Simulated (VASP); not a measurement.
## HfRu: single point with PBEsol

Crystal: HfRu.

```xyz
2
Lattice="2.9374 0.0000 0.0000 0.0000 2.9374 0.0000 0.0000 0.0000 2.9374" Properties=species:S:1:pos:R:3 pbc="T T T"
Hf    0.0000    0.0000    0.0000
Ru    1.4687    1.4687    1.4687
```

```json
{
  "Program": "VASP 6.6.1",
  "Task": "single point",
  "Functional": "PBEsol",
  "Potentials or basis": "VASP PAW PBE potentials, release 64 (Hf_pv, Ru_pv)",
  "Cutoff": "520 eV",
  "k mesh": "11 × 11 × 11",
  "Occupations": "fermi-dirac, width 0.05 eV",
  "Spin": "no spin polarisation"
}
```

| Item | Value |
| --- | --- |
| Pressure | 95.7 GPa |
| Band gap on the k mesh | zero (bands 12 and 13 overlap by 2.28 eV) |

Levels at points of the mesh, in eV from the Fermi level:
| k point | band 8 | band 9 | band 10 | band 11 | band 12 | band 13 | band 14 | band 15 | band 16 | band 17 |
| --- | --- | --- | --- | --- | --- | --- | --- | --- | --- | --- |
| (0.00, 0.00, 0.00) | -7.49 | -7.49 | -2.51 | -2.51 | -2.51 | 2.48 | 2.48 | 7.62 | 7.62 | 7.62 |

Run time: 35 s on 1 thread of Intel Xeon 8259CL, on a shared host, peak memory 0.16 GiB.

Caveat: the cell stands under pressure; the PAW data sets were made with another functional, which shifts forces and pressure a little; spin-orbit coupling is left out, which moves the levels of the heavy elements.
